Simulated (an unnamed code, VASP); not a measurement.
## InSe in two plane-wave programs

Wanted: the spread between two codes on one cell, functional and k mesh. The cell is taken from a series of VASP runs on this material, whose earlier steps may have relaxed, scaled or displaced it; both programs get it as it stands. Other levels of theory on this material are compared in a session of their own.

Program: the unnamed code. Level of theory: plane waves, with VASP 6.6.1 beside it; band structure at r2SCAN. Results are calculated unless marked as measured.

## 1. The starting structure

Symmetry: R3m, No. 160, trigonal system. Conventional cell: a = 4.000 Å, b = 4.000 Å, c = 24.950 Å, α = 90.00°, β = 90.00°, γ = 120.00°. Nearest to In lie 3 Se at 2.63 Å and 1 In at 2.76 Å. Nearest to Se lie 3 In at 2.63 Å. Nearest to Se lie 3 In at 2.63 Å. Farther neighbours and most contacts between anions are not listed.

Coordinates:

```cif
data_structure
_symmetry_space_group_name_H-M 'R3m:H'
_symmetry_Int_Tables_number 160
_cell_length_a 4.0000
_cell_length_b 4.0000
_cell_length_c 24.9500
_cell_angle_alpha 90.000
_cell_angle_beta 90.000
_cell_angle_gamma 120.000
_cell_volume 345.72
loop_
_atom_site_label
_atom_site_type_symbol
_atom_site_symmetry_multiplicity
_atom_site_Wyckoff_symbol
_atom_site_fract_x
_atom_site_fract_y
_atom_site_fract_z
_atom_site_occupancy
In1 In 3 a 0.00000 0.00000 0.11137 1
In2 In 3 a 0.00000 0.00000 0.00084 1
Se1 Se 3 a 0.66667 0.33333 0.16194 1
Se2 Se 3 a 0.33333 0.66667 0.28356 1
```

## 2. The unnamed code: band structure, r2SCAN

The unnamed code runs on its default PAW (the set named soft_2) files.

The same path points are solved in both programs, so levels can be compared one by one.

Input file input.yaml:

```yaml
crystal:
  lattice:
    - [2.0, 1.1547005384, 8.3166666667]
    - [-2.0, 1.1547005384, 8.3166666667]
    - [0.0, -2.3094010768, 8.3166666667]
  atoms:
    - { symbol: In, position: [0.888632081, 0.888632081, 0.888632081] }
    - { symbol: In, position: [0.9991623612, 0.9991623612, 0.9991623612] }
    - { symbol: Se, position: [0.1713962895, 0.1713962895, 0.1713962895] }
    - { symbol: Se, position: [0.3831092683, 0.3831092683, 0.3831092683] }
hamiltonian:
  xc: r2scan
  pseudopotentials: { kind: paw }
kpoints:
  mp_grid: { grid: [6, 6, 6] }
  band_path:
    path:
      - [0.0, 0.0, 0.0]
      - [0.16667, 0.0, 0.0]
      - [0.33333, 0.0, 0.0]
      - [0.5, 0.0, 0.0]
      - [0.5, 0.03989, -0.03989]
      - [0.5, 0.09973, -0.09973]
      - [0.5, 0.15957, -0.15957]
      - [0.78487, 0.5, 0.21513]
      - [0.67805, 0.5, 0.32195]
      - [0.57122, 0.5, 0.42878]
      - [0.5, 0.5, 0.5]
      - [0.33333, 0.33333, 0.33333]
      - [0.16667, 0.16667, 0.16667]
      - [0.0, 0.0, 0.0]
      - [0.0755, 0.0, -0.0755]
      - [0.22651, 0.0, -0.22651]
      - [0.33976, 0.0, -0.33976]
      - [0.62463, 0.37537, 0.0]
      - [0.57122, 0.42878, 0.0]
      - [0.5178, 0.4822, 0.0]
      - [0.5178, 0.5178, 0.01995]
      - [0.57122, 0.57122, 0.07979]
      - [0.62463, 0.62463, 0.13963]
      - [0.66024, 0.66024, 0.17952]
      - [0.60683, 0.60683, 0.28635]
      - [0.55341, 0.55341, 0.39317]
      - [0.5, 0.5, 0.5]
      - [0.57122, 0.0755, 0.0755]
      - [0.67805, 0.18876, 0.18876]
      - [0.82048, 0.33976, 0.33976]
    npoints: 1
scf:
  occupations: { method: gaussian, width: 0.03 }
  n_extra_bands: 8
output:
  forces: true
  stress: true
  eigenvalues: true
```

Run with:

```sh
$ dft run input.yaml --threads 2 --pin off --max-ram 4608MiB --backend cpu --events-out ev --progress --plain --runs-dir out
```

Numbers of over 12 decimals in the logs are rounded to 6 here.

The program printed:

```text
basis.fft_grid_basis auto: the FFT boxes are laid along the combinations [[1, 0, -1], [0, 1, -1], [0, 0, 1]] of the cell's own vectors, 4.000, 4.000 and 8.631 Å long. The dense box has 30×30×64 points. Along the cell's own vectors, as sized, it would have 64×64×64, 4.55 times as many. Of the 6 symmetry operations that the crystal satisfies within crystal.symmetry.tolerance (time reversal apart; of a slab, those that  [...]
scf.n_extra_bands = 8 over 29 filled bands (N_el = 58.0): the run solves 37 bands
Engine: dft, aarch64-unknown-linux-gnu
Pseudopotentials: kind: paw
Pseudopotential: In, paw, valence charge 13, recommended cutoff 500 eV (meta_gga), In.paw
Pseudopotential: Se, paw, valence charge 16, recommended cutoff 500 eV (meta_gga), Se.paw
Functional definition: r2SCAN
  parameter k0 = 0.174
  parameter k1 = 0.065
  parameter a1 = 4.9479
  exchange = r2scan_x(k0 = k0, k1 = k1, a1 = a1)
  correlation = r2scan_c
Crystal: 4 atoms, lattice volume = 115.239 Å³
Basis set: ecut = 500 eV, 2947 PW (Γ), FFT grids on a1−a3, a2−a3, a3, exchange–correlation on 120×120×256 points (64 copies of the dense FFT grid, shifted against one another)
Bands: 37, of which v1, the nominal top of the filled ones, is band 29 counted from 1 (28 counted from 0)
Symmetry: 6 space group operations
Space group: R3m (ITA 160), of the structure as read, at distance tolerance 4.9e-5 Å
k-points: 32 of 216 (time reversal used)
Non-local potential: In, projectors of the file, l = 0: 2, l = 1: 2, l = 2: 2, l = 3: 2
Non-local potential: Se, projectors of the file, l = 0: 2, l = 1: 2, l = 2: 3, l = 3: 1
PAW form: soft (Blöchl's): semilocal exchange-correlation on the pseudo side does not see the compensation charge
PAW frozen core: In, regenerated for the run's functional (the file was generated under x = pbe(κ = 0.804, μ = 0.219515), c = pbe(β = 0.066725))
PAW frozen core: Se, regenerated for the run's functional (the file was generated under x = pbe(κ = 0.804, μ = 0.219515), c = pbe(β = 0.066725))
PAW one-centre angular grid: In, 590 points (default); XC on 289 of its mesh's 2783 points in the sphere
PAW one-centre angular grid: Se, 590 points (default); XC on 160 Gauss nodes
Initial density: superposition of atomic densities (neutral atoms: chi_scale 0, normalization atom), corrected by the library's trained network
Initial wavefunctions: pseudopotential atomic-orbital guess
Functional: x = r2scan, c = r2scan; τ floored in thin density (d = 2e-4 eV/Å³)
SCF iter   1: F=—  HF=-22182.564293 eV  |F-HF|=—  |Δ(HF+E_count)|=         —  Δρ=6.05e-3  dr2=3.20e-2  dr2_τ=1.65e-2  ethr=1.77e-3  ⟨swp⟩=6.9  Hψ=5241  notcnv=0  defer=4
preconditioner: auto → Resta (q_TF=auto, 2.433 Å⁻¹)  ε∞=2.9  [insulator: Δε(μ)=0.834 eV  Ē_g=15.675 eV  σ=0.030 eV  W_gap=1.00  n_scr=30 (ndim 8)  ℏωp=21.3 eV  f_vac=0.081  D(μ)=0.00/eV (n_scr^D=0)  ε∞_Penn≈2.9]
SCF iter   2: F=—  HF=-22182.577860 eV  |F-HF|=—  |Δ(HF+E_count)|=   1.36e-2  Δρ=2.42e-3  dr2=4.77e-3  dr2_τ=2.34e-4  ethr=5.51e-5  ⟨swp⟩=2.8  Hψ=2259  notcnv=0  defer=84
SCF iter   3: F=—  HF=-22182.578193 eV  |F-HF|=—  |Δ(HF+E_count)|=   3.33e-4  Δρ=7.14e-4  dr2=4.90e-4  dr2_τ=1.43e-5  ethr=8.22e-6  ⟨swp⟩=2.2  Hψ=1802  notcnv=0  defer=84
SCF iter   4: F=—  HF=-22182.578290 eV  |F-HF|=—  |Δ(HF+E_count)|=   9.70e-5  Δρ=1.64e-4  dr2=3.78e-5  dr2_τ=1.69e-6  ethr=8.45e-7  ⟨swp⟩=3.0  Hψ=2028  notcnv=0  defer=84
SCF iter   5: F=—  HF=-22182.578294 eV  |F-HF|=—  |Δ(HF+E_count)|=   4.47e-6  Δρ=5.47e-5  dr2=4.64e-6  dr2_τ=1.20e-7  ethr=6.51e-8  ⟨swp⟩=2.0  Hψ=2028  notcnv=0  defer=84
SCF iter   6: F=—  HF=-22182.578296 eV  |F-HF|=—  |Δ(HF+E_count)|=   1.57e-6  Δρ=1.60e-5  dr2=5.42e-7  dr2_τ=1.13e-8  ethr=8.00e-9  ⟨swp⟩=2.0  Hψ=1632  notcnv=0  defer=84
SCF iter   7: F=-22182.578296 eV  HF=-22182.578296 eV  |F-HF|=1.60e-8  |Δ(HF+E_count)|=   2.51e-7  Δρ=4.53e-6  dr2=3.38e-8  dr2_τ=2.48e-9  ethr=1.72e-10  ⟨swp⟩=10.0  Hψ=5508  notcnv=0
SCF 1 converged in 7 iterations: F = -22182.578296 eV  dr2 = 3.38e-8
  greatest PAW one-centre occupation: 1.000 electrons in one spin orbital (limit 2), on the Se atom at site 2 (counted from 0), in its partial waves of l = 2
NSCF: frozen V_eff on 30 k-points
SCF converged after 7 iterations
Free energy (F): -22182.578296 eV
Harris-Foulkes:  -22182.578296 eV  (|F-HF|=1.60e-8)
Internal energy: -22182.578296 eV  (E = F + TS)
E sigma→0 (E₀):  -22182.578296 eV
Fermi energy:    7.712870 eV
--- Per-component energies (eV) ---
  E_band       = -945.365958
  E_kinetic    = 724.001087
  E_local      = -7860.340041  (includes V_loc(G=0)·N_el)
  E_nonlocal   = -454.930995
  E_hartree    = 3629.173229
  E_xc         = -598.449779
  E_vxc        = -424.770516  (∫ρ·V_xc dr)
  E_paw        = -12219.585647  (= ΣΔE_a)
  E_vpaw       = -212.826717  (= ΣTr[D̂ρ^β])
  E_aug_tail   = -0.000400  (compensation charges beyond the density's cutoff)
  E_vtau       = 25.158964  (kinetic-family band-sum trace: ∫τ·v_τ [+ j·A + Jᵃ·Aᵃ] dr)
  E_ewald      = -5400.847302
  E_core_change = -1.598449  (= ΣΔE_core)
  E_smearing   = -0.000000  (= −TS)
  E_closure    = -0.000000  (closes the sum)
  Σ components = -22182.578296   (vs F -22182.578296, Δ=0.00e0)
--- Forces (eV/Å), atoms counted from 1 ---
  atom   1  In    -0.00000000    -0.00000000    -0.04781307
  atom   2  In    -0.00000000    -0.00000000     0.04904777
  atom   3  Se     0.00000000     0.00000000    -0.05797610
  atom   4  Se     0.00000000     0.00000000     0.05675389
  max |Σ_I F_I| component: 1.25e-5 eV/Å
--- Stress (GPa, compression-positive) ---
        1.705509       0.000000       0.000000
        0.000000       1.705509       0.000000
        0.000000       0.000000       1.965668
  P = ⅓ Tr σ = 1.7922 GPa (17.922 kbar)
--- Band table (eV; the first three rows and the last of 32) ---
  k-point 0: bands = [... 25 lower, 5.8427, 5.8427, 5.9408, 5.9408, 9.3364, 9.8402, 11.9059, 11.9059, ... 4 higher]
  k-point 1: bands = [... 25 lower, 5.3463, 5.5121, 5.6543, 6.1671, 9.7890, 10.3312, 11.3825, 12.1427, ... 4 higher]
  k-point 2: bands = [... 25 lower, 4.9949, 5.0968, 5.1251, 5.9788, 9.0422, 9.6981, 11.4554, 11.9191, ... 4 higher]
  k-point 31: bands = [... 25 lower, 5.7631, 6.0280, 6.0280, 7.2850, 8.1407, 9.8586, 11.8180, 11.8180, ... 4 higher]
```

Run time: 41 s. Hardware: 2 threads of Arm Neoverse N1, shared host; peak memory 0.6 GiB.

Reading the cycles: dr2 is the Hartree energy of the density residual (eV), the measure of convergence; HF is the Harris–Foulkes estimate of the energy, which meets the free energy F at convergence.

## 3. VASP: band structure, r2SCAN

The same cell, functional, mesh and smearing now go to VASP, with its own data sets and cutoff.

Lines of VASP's logs that name or quote its potential files are left out.

Input file INCAR:

```
SYSTEM = InSe
PREC = Accurate
ENCUT = 350
EDIFF = 1E-06
NELM = 100
ISMEAR = 0
SIGMA = 0.03
LREAL = .FALSE.
ALGO = Normal
METAGGA = R2SCAN
LASPH = .TRUE.
NBANDS = 33
LORBIT = 11
LWAVE = .FALSE.
LCHARG = .FALSE.
KPAR = 8
```

Input file POSCAR:

```
InSe
1.0
    2.0000000000      1.1547005384      8.3166666667
   -2.0000000000      1.1547005384      8.3166666667
    0.0000000000     -2.3094010768      8.3166666667
In Se
2 2
Direct
    0.8886320810      0.8886320810      0.8886320810
    0.9991623612      0.9991623612      0.9991623612
    0.1713962895      0.1713962895      0.1713962895
    0.3831092683      0.3831092683      0.3831092683
```

Input file KPOINTS:

```
Automatic mesh
0
Gamma
6 6 6
0 0 0
```

Input file KPOINTS_OPT:

```
Line mode
10
Line-mode
Reciprocal
  0.00000000   0.00000000   0.00000000 GAMMA
  0.50000000   0.00000000   0.00000000 L

  0.50000000   0.00000000   0.00000000 L
  0.50000000   0.17951802  -0.17951802 B1

  0.82048198   0.50000000   0.17951802 B
  0.50000000   0.50000000   0.50000000 Z

  0.50000000   0.50000000   0.50000000 Z
  0.00000000   0.00000000   0.00000000 GAMMA

  0.00000000   0.00000000   0.00000000 GAMMA
  0.33975901   0.00000000  -0.33975901 X

  0.66024099   0.33975901   0.00000000 Q
  0.50000000   0.50000000   0.00000000 F

  0.50000000   0.50000000   0.00000000 F
  0.66024099   0.66024099   0.17951802 P1

  0.66024099   0.66024099   0.17951802 P1
  0.50000000   0.50000000   0.50000000 Z

  0.50000000   0.00000000   0.00000000 L
  0.82048198   0.33975901   0.33975901 P
```

Potentials, in the order of the species: In_d and Se (PBE family, release 64).

Run with:

```sh
$ mpirun -np 8 vasp_std
```

The program printed:

```text
[banner, memory and clock lines left out]
running    8 mpi-ranks, on    1 nodes
 distrk:  each k-point on    1 cores,    8 groups
 distr:  one band on    1 cores,    1 groups

 POSCAR found type information on POSCAR InSe
 POSCAR found :  2 types and       4 ions
|                                                                             |
|           W    W    AA    RRRRR   N    N  II  N    N   GGGG   !!!           |
|           W    W   A  A   R    R  NN   N  II  NN   N  G    G  !!!           |
|           W    W  A    A  R    R  N N  N  II  N N  N  G       !!!           |
|           W WW W  AAAAAA  RRRRR   N  N N  II  N  N N  G  GGG   !            |
|           WW  WW  A    A  R   R   N   NN  II  N   NN  G    G                |
|           W    W  A    A  R    R  N    N  II  N    N   GGGG   !!!           |
|                                                                             |
|     For optimal performance we recommend to set                             |
|       NCORE = 2 up to number-of-cores-per-socket                            |
|     NCORE specifies how many cores store one orbital (NPAR=cpu/NCORE).      |
|     This setting can greatly improve the performance of VASP for DFT.       |
|     The default, NCORE=1 might be grossly inefficient on modern             |
|     multi-core architectures or massively parallel machines. Do your        |
|     Unfortunately you need to use the default for GW and RPA                |
|     calculations (for HF NCORE is supported but not extensively tested      |
|     yet).                                                                   |
|                                                                             |

|                                                                             |
|               ----> ADVICE to this user running VASP <----                  |
|                                                                             |
|     You enforced a specific xc type in the INCAR file but a different       |
|     [... a line on the potential file left out ...]
|     I HOPE YOU KNOW WHAT YOU ARE DOING!                                     |
|                                                                             |

 LDA part: xc-table for (None), standard interpolation
 POSCAR, INCAR and KPOINTS ok, starting setup
 FFT: planning ... GRIDC
 FFT: planning ... GRID_SOFT
 FFT: planning ... GRID
 WAVECAR not read
 entering main loop
       N       E                     dE             d eps       ncg     rms          rms(c)
DAV:   1     0.248653511664E+03    0.24865E+03   -0.13416E+04  2136   0.983E+02
DAV:   2    -0.480503803884E+02   -0.29670E+03   -0.28245E+03  2208   0.301E+02
DAV:   3    -0.822738897833E+02   -0.34224E+02   -0.33676E+02  2590   0.116E+02
DAV:   4    -0.836845123636E+02   -0.14106E+01   -0.14077E+01  2504   0.247E+01
DAV:   5    -0.837681773621E+02   -0.83665E-01   -0.83651E-01  3679   0.515E+00    0.883E+00
DAV:   6    -0.763960881033E+02    0.73721E+01   -0.29316E+00  2711   0.292E+01    0.498E+00
DAV:   7    -0.764167306571E+02   -0.20643E-01   -0.69635E-01  2543   0.439E+00    0.251E+00
DAV:   8    -0.764318398447E+02   -0.15109E-01   -0.37378E-02  3038   0.159E+00    0.790E-01
DAV:   9    -0.764325219200E+02   -0.68208E-03   -0.63564E-03  2671   0.590E-01    0.337E-01
DAV:  10    -0.764326133940E+02   -0.91474E-04   -0.10548E-03  2979   0.276E-01    0.260E-01
DAV:  11    -0.764326703851E+02   -0.56991E-04   -0.13250E-04  2642   0.657E-02    0.450E-02
DAV:  12    -0.764326621512E+02    0.82339E-05   -0.25425E-05  2587   0.305E-02    0.156E-02
DAV:  13    -0.764326619264E+02    0.22485E-06   -0.28579E-06  2350   0.851E-03
   1 F= -.76432662E+02 E0= -.76432662E+02  d E =-.168429E-24
 Start KPOINTS_OPT (optional k-point list driver)
k-point batch [1-32\90]
       N       E                     dE             ncg
DAV:   1     0.277798895690E+04   -0.18661E+05     2128
DAV:   2    -0.666900249596E+04   -0.94470E+04     2152
DAV:   3    -0.781458116143E+04   -0.11456E+04     2583
DAV:   4    -0.786285572893E+04   -0.48275E+02     2504
DAV:   5    -0.786544537896E+04   -0.25897E+01     3688
DAV:   6    -0.786546717971E+04   -0.21801E-01     2580
DAV:   7    -0.786546840104E+04   -0.12213E-02     3431
DAV:   8    -0.786546842240E+04   -0.21361E-04     2388
DAV:   9    -0.786546842324E+04   -0.84619E-06     1847
[...]
k-point batch [65-90\90]
       N       E                     dE             ncg
DAV:   1     0.806183155298E+04   -0.18290E+05     1724
DAV:   2     0.433737987128E+03   -0.76281E+04     1765
DAV:   3    -0.458700012934E+03   -0.89244E+03     2040
DAV:   4    -0.494418036869E+03   -0.35718E+02     2136
DAV:   5    -0.496534269926E+03   -0.21162E+01     3000
DAV:   6    -0.496548114434E+03   -0.13845E-01     2158
DAV:   7    -0.496548974664E+03   -0.86023E-03     2696
DAV:   8    -0.496548986326E+03   -0.11662E-04     2038
DAV:   9    -0.496548986934E+03   -0.60728E-06     1408
```

(Part 1 of 2 ends here.)

[Lines on the potential files, build, host, timing and source positions are cut from VASP's logs without a mark.]

[Logs are printed without paths, hosts, clocks, repeated set-up lines and the standing remarks that a program may print on its own settings, such as how far it seeks lower states.]

[Hosts, paths, dates, database ids (printed as entryN), source tags and the programs' standing remarks are cut or masked in the printed files.]
